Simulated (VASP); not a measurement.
# GaAs: formation energy of C on the As site

How easily does C on the As site form in GaAs? The host is relaxed first, then a supercell is run with and without the defect. The start is a cell from a database of measured crystal structures.

Method: PBEsol; plane waves and PAW (As, Ga), in the first sound run; inputs show where later runs differ, in VASP 6.6.1.

Experimental background.

For GaAs, zincblende (commercial semi-insulating (001) wafer, relaxed), “Investigation of Radiation Effect on Structural and Optical Properties of GaAs under High-Energy Electron Irradiation” (2022, pmc:9457441) gives, by high-resolution XRD, reciprocal space mapping: lattice constant a (cubic a from (004) reciprocal space maps; peak position was aligned …) 5.653 Å [Peak position aligned to 66.049 deg for all samples, so the value is effectively fixed by …].

“Evidence of valence band perturbations in GaAsN/GaAs(001): A combined variable-angle spectroscopic ellipsometry and modulated photoreflectance investigation” (2008, arxiv:0805.2212) reports for GaAs, zincblende, by variable-angle spectroscopic ellipsometry, parametric critical-point fit (semi-insulating GaAs(001) reference substrate with native oxide, 300 K): band gap (direct gap E0 at Gamma from ellipsometry) 1.412 ± 0.01 eV.

## 1. The host crystal

It takes space group F-43m (No. 216, cubic). The conventional cell has a = 5.654 Å, b = 5.654 Å, c = 5.654 Å, α = 90.00°, β = 90.00°, γ = 90.00°. As has 4 Ga at 2.45 Å nearest. Ga has 4 As at 2.45 Å nearest. Farther neighbours are not listed.

Structure file:

```xyz
2
Lattice="0.0000 2.8268 2.8268 2.8268 0.0000 2.8268 2.8268 2.8268 0.0000" Properties=species:S:1:pos:R:3 pbc="T T T"
As    4.2403    4.2403    4.2403
Ga    0.0000    0.0000    0.0000
```

## 2. Relaxing the host crystal

Cell and atoms are relaxed first, so that later runs start from this functional's own cell.

Contents of INCAR:

```
SYSTEM = GaAs
PREC = Accurate
ENCUT = 400
EDIFF = 1E-06
NELM = 120
ISMEAR = 0
SIGMA = 0.05
LREAL = .FALSE.
ALGO = Normal
GGA = PS
NBANDS = 10
LORBIT = 11
LWAVE = .FALSE.
LCHARG = .FALSE.
KPAR = 8
IBRION = 2
NSW = 40
ISIF = 3
EDIFFG = -0.02
POTIM = 0.4
```

Contents of POSCAR:

```
GaAs
1.0
    0.0000000000      2.8268500000      2.8268500000
    2.8268500000      0.0000000000      2.8268500000
    2.8268500000      2.8268500000      0.0000000000
As Ga
1 1
Direct
    0.7500000000      0.7500000000      0.7500000000
    0.0000000000      0.0000000000      0.0000000000
```

Contents of KPOINTS:

```
Automatic mesh
0
Gamma
6 6 6
0 0 0
```

PAW data sets: As and Ga (PBE family, release 64).

Run with:

```console
> mpirun -np 8 vasp_std
```

Output:

```text
[banner, memory and clock lines left out]
running    8 mpi-ranks, on    1 nodes
 distrk:  each k-point on    1 cores,    8 groups
 distr:  one band on    1 cores,    1 groups

 POSCAR found type information on POSCAR AsGa
 POSCAR found :  2 types and       2 ions
|                                                                             |
|           W    W    AA    RRRRR   N    N  II  N    N   GGGG   !!!           |
|           W    W   A  A   R    R  NN   N  II  NN   N  G    G  !!!           |
|           W    W  A    A  R    R  N N  N  II  N N  N  G       !!!           |
|           W WW W  AAAAAA  RRRRR   N  N N  II  N  N N  G  GGG   !            |
|           WW  WW  A    A  R   R   N   NN  II  N   NN  G    G                |
|           W    W  A    A  R    R  N    N  II  N    N   GGGG   !!!           |
|                                                                             |
|     For optimal performance we recommend to set                             |
|       NCORE = 2 up to number-of-cores-per-socket                            |
|     NCORE specifies how many cores store one orbital (NPAR=cpu/NCORE).      |
|     This setting can greatly improve the performance of VASP for DFT.       |
|     The default, NCORE=1 might be grossly inefficient on modern             |
|     multi-core architectures or massively parallel machines. Do your        |
|     Unfortunately you need to use the default for GW and RPA                |
|     calculations (for HF NCORE is supported but not extensively tested      |
|     yet).                                                                   |
|                                                                             |

|                                                                             |
|               ----> ADVICE to this user running VASP <----                  |
|                                                                             |
|     You enforced a specific xc type in the INCAR file but a different       |
|     [... a line on the potential file left out ...]
|     I HOPE YOU KNOW WHAT YOU ARE DOING!                                     |
|                                                                             |

 LDA part: xc-table for (Slater+PW92), standard interpolation
 POSCAR, INCAR and KPOINTS ok, starting setup
 FFT: planning ... GRIDC
 FFT: planning ... GRID_SOFT
 FFT: planning ... GRID
 WAVECAR not read
 entering main loop
       N       E                     dE             d eps       ncg     rms          rms(c)
DAV:   1     0.138635595170E+02    0.13864E+02   -0.31539E+03   320   0.565E+02
DAV:   2    -0.845298290174E+01   -0.22317E+02   -0.21416E+02   422   0.886E+01
DAV:   3    -0.925324447667E+01   -0.80026E+00   -0.79958E+00   400   0.172E+01
DAV:   4    -0.925610236486E+01   -0.28579E-02   -0.28575E-02   392   0.115E+00
DAV:   5    -0.925611047111E+01   -0.81063E-05   -0.81060E-05   380   0.625E-02    0.394E+00
DAV:   6    -0.909531865092E+01    0.16079E+00   -0.22629E-01   350   0.187E+00    0.230E+00
DAV:   7    -0.905001430500E+01    0.45304E-01   -0.12625E-01   344   0.157E+00    0.557E-01
DAV:   8    -0.904802904593E+01    0.19853E-02   -0.10029E-02   348   0.491E-01    0.906E-02
DAV:   9    -0.904815049517E+01   -0.12145E-03   -0.48654E-04   368   0.134E-01    0.505E-02
DAV:  10    -0.904818077091E+01   -0.30276E-04   -0.39916E-05   376   0.389E-02    0.837E-03
DAV:  11    -0.904818358391E+01   -0.28130E-05   -0.90103E-06   368   0.149E-02    0.676E-03
DAV:  12    -0.904818337885E+01    0.20507E-06   -0.13679E-06   220   0.548E-03
   1 F= -.90481834E+01 E0= -.90481834E+01  d E =-.904818E+01
 curvature:   0.00 expect dE= 0.000E+00 dE for cont linesearch  0.000E+00
 trial: gam= 0.00000 g(F)=  0.853E-47 g(S)=  0.577E-02 ort = 0.000E+00 (trialstep = 0.100E+01)
 search vector abs. value=  0.577E-02
 bond charge predicted
       N       E                     dE             d eps       ncg     rms          rms(c)
DAV:   1    -0.905462123747E+01   -0.64377E-02   -0.98886E-02   342   0.147E+00    0.309E-01
DAV:   2    -0.905142452004E+01    0.31967E-02   -0.55454E-03   336   0.367E-01    0.150E-01
DAV:   3    -0.905051782588E+01    0.90669E-03   -0.26493E-03   332   0.223E-01    0.492E-02
DAV:   4    -0.905045566527E+01    0.62161E-04   -0.13875E-04   350   0.594E-02    0.228E-02
DAV:   5    -0.905044839410E+01    0.72712E-05   -0.16331E-05   370   0.209E-02    0.139E-02
DAV:   6    -0.905044905344E+01   -0.65935E-06   -0.71942E-07   320   0.461E-03
   2 F= -.90504491E+01 E0= -.90504491E+01  d E =-.226567E-02
 trial-energy change:   -0.002266  1 .order   -0.002314   -0.005768    0.001139
 step:   0.8290(harm=  0.8350)  dis= 0.00000  next Energy=    -9.050547 (dE=-0.236E-02)
 bond charge predicted
       N       E                     dE             d eps       ncg     rms          rms(c)
DAV:   1    -0.905066287215E+01   -0.21448E-03   -0.28803E-03   346   0.252E-01    0.533E-02
DAV:   2    -0.905057103394E+01    0.91838E-04   -0.15924E-04   336   0.620E-02    0.258E-02
DAV:   3    -0.905054618191E+01    0.24852E-04   -0.77814E-05   334   0.383E-02    0.875E-03
DAV:   4    -0.905054487462E+01    0.13073E-05   -0.40172E-06   350   0.101E-02    0.406E-03
DAV:   5    -0.905054484320E+01    0.31416E-07   -0.47432E-07   168   0.361E-03
   3 F= -.90505448E+01 E0= -.90505448E+01  d E =-.236146E-02
 curvature:  -0.42 expect dE=-0.763E-07 dE for cont linesearch -0.763E-07
 trial: gam=-0.00560 g(F)=  0.246E-48 g(S)=  0.183E-06 ort = 0.325E-04 (trialstep = 0.966E+00)
 search vector abs. value=  0.106E-09
 reached required accuracy - stopping structural energy minimisation
```

Run time: 8.4 s. Hardware: 8 MPI ranks of AMD EPYC 7R43, shared host; peak memory 1.1 GiB; 61 s of CPU time.

The logs omit lines about the potential files and the build; timing stands in the text.

From OUTCAR (step 2):

```text
ion  position               nearest neighbor table
   1  0.750  0.750  0.750-   2 2.45   2 2.45   2 2.45   2 2.45
   2  0.000  0.000  0.000-   1 2.45   1 2.45   1 2.45   1 2.45

  LATTYP: Found a face centered cubic cell.
 ALAT       =     5.6537000000

 Subroutine GETGRP returns: Found 24 space group operations
 (whereof 24 operations were pure point group operations)

The static configuration has the point symmetry T_d .

 Found     16 irreducible k-points:

   k-points           NKPTS =     16   k-points in BZ     NKDIM =     16   number of bands    NBANDS=     10

   dimension x,y,z NGX =    28 NGY =   28 NGZ =   28
   dimension x,y,z NGXF=    56 NGYF=   56 NGZF=   56

   ENCUT  =  400.0 eV  29.40 Ry    5.42 a.u.   6.52  6.52  6.52*2*pi/ulx,y,z

   NELECT =       8.0000    total number of electrons

 k-points in reciprocal lattice and weights: Automatic mesh
   0.00000000  0.00000000  0.00000000       0.005
   0.16666667  0.00000000  0.00000000       0.037
   0.33333333  0.00000000  0.00000000       0.037
   0.50000000  0.00000000  0.00000000       0.019
   0.16666667  0.16666667  0.00000000       0.028
   0.33333333  0.16666667  0.00000000       0.111
   0.50000000  0.16666667  0.00000000       0.111
  -0.33333333  0.16666667  0.00000000       0.111
  -0.16666667  0.16666667  0.00000000       0.056
[...]
-0.33333333  0.33333333  0.16666667       0.111
  -0.33333333  0.50000000  0.16666667       0.056

 average (electrostatic) potential at core
       1 -51.4504       2 -14.5608

 E-fermi :   2.7109

 k-point     1 :       0.0000    0.0000    0.0000
  band No.  band energies     occupation
      1     -10.1143      2.00000
      2       2.5092      2.00000
      3       2.5092      2.00000
      4       2.5092      2.00000
      5       2.9052      0.00000
      6       6.2225      0.00000
      7       6.2225      0.00000
      8       6.2225      0.00000
      9       9.8837      0.00000
    ...

 k-point     2 :       0.1667    0.0000    0.0000
  band No.  band energies     occupation
      1      -9.8231      2.00000
      2      -0.2200      2.00000
      3       2.1352      2.00000
      4       2.1352      2.00000
      5       4.0659      0.00000
      6       6.7624      0.00000
      7       6.7624      0.00000
      8       7.1063      0.00000
      9      11.2557      0.00000
    ...

 k-point     3 :       0.3333    0.0000    0.0000
  band No.  band energies     occupation
      1      -9.0640      2.00000
      2      -2.8433      2.00000
      3       1.5997      2.00000
      4       1.5997      2.00000
      5       3.6488      0.00000
      6       7.1702      0.00000
      7       7.1702      0.00000
      8       9.6039      0.00000
      9      11.0741      0.00000
    ...

  Total        0.0017784      0.0017784      0.0017784      0.0000000      0.0000000     -0.0000000
  in kB        0.0621203      0.0621203      0.0621203      0.0000000      0.0000000     -0.0000000
  external PRESSURE =       0.0621203 kB  Pullay stress =       0.0000000 kB

  energy-cutoff  :      400.00
  volume of cell :       45.87
      direct lattice vectors                 reciprocal lattice vectors
    -0.000000000  2.841125517  2.841125517    -0.175986593  0.175986593  0.175986593
     2.841125517  0.000000000  2.841125517     0.175986593 -0.175986593  0.175986593
     2.841125517  2.841125517  0.000000000     0.175986593  0.175986593 -0.175986593

 POSITION                                       TOTAL-FORCE (eV/Angst)
 -----------------------------------------------------------------------------------
      4.26169      4.26169      4.26169         0.000000      0.000000      0.000000
      0.00000      0.00000      0.00000        -0.000000     -0.000000     -0.000000
 -----------------------------------------------------------------------------------
    total drift:                               -0.000000     -0.000000     -0.000000

  FREE ENERGIE OF THE ION-ELECTRON SYSTEM (eV)
  ---------------------------------------------------
  free  energy   TOTEN  =        -9.0505448432 eV

  energy  without entropy=       -9.0505448431  energy(sigma->0) =       -9.05054484

 reached required accuracy - stopping structural energy minimisation

 total charge
# of ion       s       p       d       tot
------------------------------------------
    1        1.212   1.590   0.027   2.829
    2        1.090   1.188   0.134   2.413
--------------------------------------------------
tot          2.302   2.778   0.161   5.242

[... 3 further parts left out ...]
```

CONTCAR:

```
GaAs
   1.00000000000000
    -0.0000000000000000    2.8411255165470122    2.8411255165470122
     2.8411255165470122    0.0000000000000000    2.8411255165470122
     2.8411255165470122    2.8411255165470122    0.0000000000000000
  As              Ga
     1     1
Direct
     0.7500000000000000    0.7500000000000000    0.7500000000000000
     0.0000000000000000    0.0000000000000000    0.0000000000000000
```

The gap is read on the k-mesh alone, so it is an upper bound where the band edges lie off the mesh. The PAW data sets were made with PBE, which is usual practice but a small mismatch for other functionals. The data set Ga keeps the semicore shell frozen, which is cheaper and a little less accurate. The run keeps the 24 symmetry operations of its start, so it cannot find a distortion of lower symmetry.

Step by step:

```
step  energy less that of the first step (eV)  largest force (eV/Å)  pressure (GPa)  volume (Å³)
   1                                   0.0000                0.0000            1.12        45.18
   2                                  -0.0023                0.0000           -0.22        46.01
   3                                  -0.0024                0.0000            0.01        45.87
```

```
conventional cell, symmetrised  before  after  change
                         a (Å)   5.654  5.682  +0.5 %
                         b (Å)   5.654  5.682  +0.5 %
                         c (Å)   5.654  5.682  +0.5 %
              volume (Å³/atom)   22.59  22.93  +1.5 %
```

Final coordinates:

```cif
data_structure
_symmetry_space_group_name_H-M 'P 1'
_symmetry_Int_Tables_number 1
_cell_length_a 4.0180
_cell_length_b 4.0180
_cell_length_c 4.0180
_cell_angle_alpha 60.000
_cell_angle_beta 60.000
_cell_angle_gamma 60.000
_cell_volume 45.87
loop_
_atom_site_label
_atom_site_type_symbol
_atom_site_fract_x
_atom_site_fract_y
_atom_site_fract_z
_atom_site_occupancy
As1 As 0.75000 0.75000 0.75000 1
Ga2 Ga 0.00000 0.00000 0.00000 1
```

Numbers from this step:

```
electronic cycles                               : 23
electrons                                       : 8
free energy (TOTEN)                             : -9.051 eV
Fermi energy                                    : 2.711 eV
labelled metallic, from the levels on this mesh : no
gap on the k-mesh                               : 0.3960 eV
least direct gap on the k-mesh                  : 0.3960 eV
```

The run ended after 3 ionic steps, 0.002 eV below its first step, once forces and stress met EDIFFG = -0.02.

(Continued in part 2 of 7.)

[Lines on the potential files, build, host, timing and source positions are cut from VASP's logs without a mark.]

[Logs are printed without paths, hosts, clocks, repeated set-up lines and the standing remarks that a program may print on its own settings, such as how far it seeks lower states.]

[Hosts, paths, dates, database ids (printed as entryN), source tags and the programs' standing remarks are cut or masked in the printed files.]

[In band tables of VASP the shares of atoms and orbitals are scaled to a sum of 1 inside the atoms' spheres.]

[Runs that stopped without an error message from VASP are left out.]
